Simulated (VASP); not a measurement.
# Ba2MgAu4 in VASP: single point with PBE

Aim: the single point of Ba2MgAu4 with PBE.

Program: VASP 6.6.1. These are calculated values, not measurements. Logs are shortened: lines on timing, memory, paths and dates and some standing lists are left out, and cuts for length are marked.

### 1 Starting point

The cell holds a slab with vacuum, 7 atoms: a = 4.880 Å, b = 4.880 Å, c = 25.354 Å, α = 90.00°, β = 90.00°, γ = 120.00°.

### 2 Single point, PBE

INCAR reads:

```
SYSTEM = Ba2MgAu4
ALGO = Normal ; DIPOL = 0.5 0.5 0.491
EDIFF = 1E-7 ; ENCUT = 520
GGA = PE ; IDIPOL = 3
ISIF = 2 ; ISMEAR = 0
LASPH = .True. ; LCHARG = .True.
LDIPOL = .True. ; LELF = .True.
LREAL = .False. ; LVACPOTAV = .True.
LVHAR = .True. ; LWAVE = .False.
NBANDS = 42 ; NELM = 100
PREC = Accurate ; SIGMA = 0.1
```

KPOINTS reads:

```
k-points
0
Gamma
  6 6 1
  0 0 0
```

POSCAR reads:

```
Ba2MgAu4
1.0
    4.8795682394      0.0000000000      0.0000000000
   -2.4397841197      4.2258300548      0.0000000000
    0.0000000000      0.0000000000     25.3537800171
Au Ba Mg
4 2 1
Direct
    0.3333333333      0.6666666667      0.3352557289
    0.6666666667      0.3333333333      0.3352557289
    0.3333333333      0.6666666667      0.5123673435
    0.6666666667      0.3333333333      0.5123673435
    0.0000000000      0.0000000000      0.4187906760
    0.0000000000      0.0000000000      0.5852779569
    0.0000000000      0.0000000000      0.7393961580
```

Potentials or basis: VASP PAW PBE potentials, release 64 (Au, Ba_sv, Mg).

On the command line:

```bash
$ cat potpaw_PBE.64/Au/POTCAR potpaw_PBE.64/Ba_sv/POTCAR potpaw_PBE.64/Mg/POTCAR > POTCAR
$ mpirun -np 1 vasp_std > vasp.out
```

OUTCAR:

```text
SYSTEM = Ba2MgAu4
   EDIFF = 1E-7
   ENCUT = 520
   GGA = PE
   ISIF = 2
   ISMEAR = 0
   LASPH = .True.
   LREAL = .False.
   NELM = 100
   PREC = Accurate

 ion  position               nearest neighbor table
   1  0.333  0.667  0.335-   2 2.82   2 2.82   2 2.82   5 3.52   5 3.52   5 3.52
   2  0.667  0.333  0.335-   1 2.82   1 2.82   1 2.82   5 3.52   5 3.52   5 3.52
   3  0.333  0.667  0.512-   4 2.82   4 2.82   4 2.82   6 3.37   6 3.37   6 3.37   5 3.68   5 3.68
                             5 3.68
   4  0.667  0.333  0.512-   3 2.82   3 2.82   3 2.82   6 3.37   6 3.37   6 3.37   5 3.68   5 3.68
                             5 3.68
   5  0.000  0.000  0.419-   1 3.52   2 3.52   1 3.52   2 3.52   2 3.52   1 3.52   3 3.68   4 3.68
                             4 3.68   3 3.68   4 3.68   3 3.68   6 4.22
   6  0.000  0.000  0.585-   3 3.37   4 3.37   3 3.37   4 3.37   4 3.37   3 3.37   7 3.91   5 4.22

   7  0.000  0.000  0.739-   6 3.91

  LATTYP: Found a hexagonal cell.
 ALAT       =     4.8795682394
 C/A-ratio  =     5.1959064354

  Lattice vectors:

 A1 = (   4.8795682394,   0.0000000000,   0.0000000000)
 A2 = (  -2.4397841197,   4.2258300548,   0.0000000000)
 A3 = (   0.0000000000,   0.0000000000,  25.3537800171)

Analysis of symmetry for initial positions (statically):
=====================================================================
 Subroutine PRICEL returns:
 Original cell was already a primitive cell.

 Routine SETGRP: Setting up the symmetry group for a
 hexagonal supercell.

 Subroutine GETGRP returns: Found 12 space group operations
 (whereof 12 operations were pure point group operations)
 out of a pool of 24 trial point group operations.

The static configuration has the point symmetry C_6v.

Analysis of symmetry for dynamics (positions and initial velocities):
=====================================================================
 Subroutine PRICEL returns:
 Original cell was already a primitive cell.

 Routine SETGRP: Setting up the symmetry group for a
 hexagonal supercell.

 Subroutine GETGRP returns: Found 12 space group operations
 (whereof 12 operations were pure point group operations)
 out of a pool of 24 trial point group operations.

The dynamic configuration has the point symmetry C_6v.

 Subroutine INISYM returns: Found 12 space group operations
 (whereof 12 operations are pure point group operations),
 and found     1 'primitive' translations

----------------------------------------------------------------------------------------

                                     Primitive cell

  volume of cell :     522.8007

  direct lattice vectors                    reciprocal lattice vectors
     4.879568239  0.000000000  0.000000000     0.204936165  0.118319950  0.000000000
    -2.439784120  4.225830055  0.000000000     0.000000000  0.236639900  0.000000000
     0.000000000  0.000000000 25.353780017     0.000000000  0.000000000  0.039441850

  length of vectors
     4.879568239  4.879568239 25.353780017     0.236639900  0.236639900  0.039441850

  position of ions in fractional coordinates (direct lattice)
     0.333333333  0.666666667  0.335255729
     0.666666667  0.333333333  0.335255729
     0.333333333  0.666666667  0.512367344
     0.666666667  0.333333333  0.512367344
     0.000000000  0.000000000  0.418790676
     0.000000000  0.000000000  0.585277957
     0.000000000  0.000000000  0.739396158

  ion indices of the primitive-cell ions
   primitive index   ion index
                 1           1
                 2           2
                 3           3
                 4           4
                 5           5
                 6           6
                 7           7

----------------------------------------------------------------------------------------

 KPOINTS: k-points

Automatic generation of k-mesh.
 Grid dimensions read from file:
 generate k-points for:    6    6    1

 Generating k-lattice:

  Cartesian coordinates                     Fractional coordinates (reciprocal lattice)
     0.034156027  0.019719992  0.000000000     0.166666667  0.000000000  0.000000000
     0.000000000  0.039439983  0.000000000     0.000000000  0.166666667  0.000000000
     0.000000000  0.000000000  0.039441850     0.000000000  0.000000000  1.000000000

  Length of vectors
     0.039439983  0.039439983  0.039441850

  Shift w.r.t. Gamma in fractional coordinates (k-lattice)
     0.000000000  0.000000000  0.000000000

 Subroutine IBZKPT returns following result:
 ===========================================

 Found      7 irreducible k-points:

 Following reciprocal coordinates:
            Coordinates               Weight
  0.000000  0.000000  0.000000      1.000000
  0.166667 -0.000000  0.000000      6.000000
  0.333333 -0.000000  0.000000      6.000000
  0.500000 -0.000000  0.000000      3.000000
  0.166667  0.166667  0.000000      6.000000
  0.333333  0.166667  0.000000     12.000000
  0.333333  0.333333  0.000000      2.000000
   k-points           NKPTS =      7   k-points in BZ     NKDIM =      7   number of bands    NBANDS=     42
   number of dos      NEDOS =    301   number of ions     NIONS =      7
   total plane-waves  NPLWV = 248832
   dimension x,y,z NGX =    36 NGY =   36 NGZ =  192
   dimension x,y,z NGXF=    72 NGYF=   72 NGZF=  384
   ions per type =               4   2   1
   NGX,Y,Z   is equivalent  to a cutoff of  12.27, 12.27, 12.59 a.u.
   NGXF,Y,Z  is equivalent  to a cutoff of  24.53, 24.53, 25.18 a.u.
 SYSTEM =  Ba2MgAu4
   PREC   = accura    normal or accurate (medium, high low for compatibility)
   ISTART =      0    job   : 0-new  1-cont  2-samecut
   ICHARG =      2    charge: 1-file 2-atom 10-const
   ISPIN  =      1    spin polarized calculation?
   LNONCOLLINEAR =      F non collinear calculations
   LSORBIT =      F    spin-orbit coupling
   LASPH  =      T    aspherical Exc in radial PAW
   ENCUT  =  520.0 eV  38.22 Ry    6.18 a.u.   9.07  9.07 47.14*2*pi/ulx,y,z
   NELM   =    100;   NELMIN=  2; NELMDL= -5     # of ELM steps
   EDIFF  = 0.1E-06   stopping-criterion for ELM
   LREAL  =      F    real-space projection
   EDIFFG = 0.1E-05   stopping-criterion for IOM
   NSW    =      0    number of steps for IOM
   IBRION =     -1    ionic relax: 0-MD 1-quasi-New 2-CG
   NFREE  =      0    steps in history (QN), initial steepest desc. (CG)
   ISIF   =      2    stress and relaxation
   ISYM   =      2    0-nonsym 1-usesym 2-fastsym
   POTIM  = 0.5000    time-step for ionic-motion
   TEBEG  =    0.0;   TEEND  =   0.0 temperature during run
   PSTRESS=    0.0 pullay stress
   NELECT =      66.0000    total number of electrons
   NUPDOWN=      -1.0000    fix difference up-down
   EMIN   =  10.00;   EMAX   =-10.00  energy-range for DOS
   EFERMI =   0.00;   METHOD = LEGACY
   ISMEAR =     0;   SIGMA  =   0.10  broadening in eV -4-tet -1-fermi 0-gaus
   EFERMI_NEDOS =   21; number of points for ismear=-14 and -15
   IALGO  =     38    algorithm
   IMIX   =      4    mixing-type and parameters
     AMIX     =   0.40;   BMIX     =  1.00
     AMIX_MAG =   1.60;   BMIX_MAG =  1.00
  volume/ion in A,a.u.               =      74.69       504.00
  Fermi-wavevector in a.u.,A,eV,Ry     =   0.821254  1.551945  9.176557  0.674458
  Thomas-Fermi vector in A             =   1.932380
   LORBIT       =      0    0 simple, 1 ext, 2 COOP (PROOUT), +10 PAW based schemes
   GGA     = PE    functional components
   LHFCALC =     F    Hartree Fock is set to
   AEXX    =    0.0000 exact exchange contribution
   IVDW    =     0    specifies the selected vdW correction
   LEPSILON=     F    determine dielectric tensor
   LRPA    =     F    only Hartree local field effects (RPA)
 non-spin polarized calculation
 Gauss-broadening in eV      SIGMA  =   0.10
  energy-cutoff  :      520.00
  volume of cell :      522.80
 maximum number of plane-waves:     14169
   NGX = 19   NGY = 19   NGZ = 95

 dipolmoment           0.000000      0.000000      0.324569 electrons x Angstroem

 number of electron      65.9999996 magnetization

 dipolmoment           0.000000      0.000000     -0.233543 electrons x Angstroem

 Free energy of the ion-electron system (eV)
  ---------------------------------------------------
  ext. energy  EPLUGINS =         0.00000000
  ---------------------------------------------------
  free energy    TOTEN  =       -19.69761139 eV

  energy without entropy =      -19.67612028  energy(sigma->0) =      -19.68686584

 E-fermi :  -0.6129     XC(G=0):  -4.6685

 val. band max:       -0.6900172377   @ k =   0.3333  -0.0000   0.0000
 cond. band min:      -0.5630741973   @ k =   0.3333   0.1667   0.0000
 fundamental gap:      0.1269430404
 Fermi energy:        -0.6128920850

 k-point     1 :       0.0000    0.0000    0.0000
  band No.  band energies     occupation
      1     -29.3808      2.00000
      2     -28.6799      2.00000
      3     -14.7200      2.00000
      4     -14.5277      2.00000
      5     -14.5277      2.00000
      6     -13.9139      2.00000
[... 34 lines left out ...]
     41       2.4218      0.00000
     42       2.4359      0.00000

 k-point     2 :       0.1667   -0.0000    0.0000
  band No.  band energies     occupation
      1     -29.3785      2.00000
      2     -28.6777      2.00000
      3     -14.7086      2.00000
      4     -14.5741      2.00000
      5     -14.5378      2.00000
      6     -13.9046      2.00000
[... 34 lines left out ...]
     41       2.2069      0.00000
     42       2.2678      0.00000

 k-point     3 :       0.3333   -0.0000    0.0000
  band No.  band energies     occupation
      1     -29.3740      2.00000
      2     -28.6733      2.00000
      3     -14.6892      2.00000
      4     -14.6602      2.00000
      5     -14.5579      2.00000
      6     -13.9581      2.00000
[... 132 lines left out ...]
      4     -14.6705      2.00000
      5     -14.5916      2.00000
      6     -13.9787      2.00000
[... 34 lines left out ...]
     41       1.4490      0.00000
     42       1.8969      0.00000

 k-point     7 :       0.3333    0.3333    0.0000
  band No.  band energies     occupation
      1     -29.3706      2.00000
      2     -28.6699      2.00000
      3     -14.6678      2.00000
      4     -14.6519      2.00000
      5     -14.6519      2.00000
      6     -13.9463      2.00000
[... 34 lines left out ...]
     41       1.6215      0.00000
     42       1.6215      0.00000

------------------------ aborting loop because EDIFF is reached ----------------------------------------

  FORCE on cell =-STRESS in cart. coord.  units (eV):
  Direction    XX          YY          ZZ          XY          YZ          ZX
  --------------------------------------------------------------------------------------
  -------------------------------------------------------------------------------------
  Total       -2.6941509     -2.6941509     -0.8922985      0.0000000      0.0000000     -0.0000000
  in kB       -8.2565070     -8.2565070     -2.7345420      0.0000000      0.0000000     -0.0000000
  external PRESSURE =      -6.4158520 kB  Pullay stress =       0.0000000 kB

 VOLUME and BASIS-vectors are now :
 -----------------------------------------------------------------------------
  energy-cutoff  :      520.00
  volume of cell :      522.80
      direct lattice vectors                 reciprocal lattice vectors
     4.879568239  0.000000000  0.000000000     0.204936165  0.118319950  0.000000000
    -2.439784120  4.225830055  0.000000000     0.000000000  0.236639900  0.000000000
     0.000000000  0.000000000 25.353780017     0.000000000  0.000000000  0.039441850

 POSITION                                       TOTAL-FORCE (eV/Angst)
 -----------------------------------------------------------------------------------
     -0.00000      2.81722      8.50000         0.000000     -0.000000      0.268810
      2.43978      1.40861      8.50000        -0.000000      0.000000      0.268810
     -0.00000      2.81722     12.99045         0.000000     -0.000000     -0.029505
      2.43978      1.40861     12.99045        -0.000000     -0.000000     -0.029505
      0.00000      0.00000     10.61793         0.000000      0.000000     -0.586989
      0.00000      0.00000     14.83901        -0.000000      0.000000      0.115420
      0.00000      0.00000     18.74649        -0.000000     -0.000000     -0.007042
 -----------------------------------------------------------------------------------
    total drift:                                0.000000      0.000000      0.000191

  FREE ENERGIE OF THE ION-ELECTRON SYSTEM (eV)
  ---------------------------------------------------
  free  energy   TOTEN  =       -19.6976113891 eV

  energy  without entropy=      -19.6761202825  energy(sigma->0) =      -19.68686584

 vacuum level on the upper side and lower side of the slab         2.259         4.310
```

Run time: 5.6 min. Hardware: 1 thread of AMD EPYC 7R43 (Zen 3), shared host; peak memory 0.56 GiB.

Results:

| Item | Value |
| --- | --- |
| Free energy | -19.6976 eV |
| Largest force | 0.587 eV/Å |
| Band gap on the k mesh | none (metal or under the smearing width) |
| Work function of the upper face | 2.87 eV |
| Work function of the lower face | 4.92 eV |

Forces in eV/Å, atoms in the order of the input:
```
Au   0.000  0.000  0.269
Au   0.000  0.000  0.269
Au   0.000  0.000 -0.030
Au   0.000  0.000 -0.030
Ba   0.000  0.000 -0.587
Ba   0.000  0.000  0.115
Mg   0.000  0.000 -0.007
```

Levels at points of the mesh, in eV from the Fermi level:
```tsv
k point	band 30	band 31	band 32	band 33	band 34	band 35	band 36	band 37
(0.00, 0.00, 0.00)	-2.39	-2.39	-1.05	0.14	1.11	1.31	1.31	2.59
(0.50, 0.00, 0.00)	-1.97	-1.73	-1.43	-1.12	-0.16	0.47	0.85	1.23
```
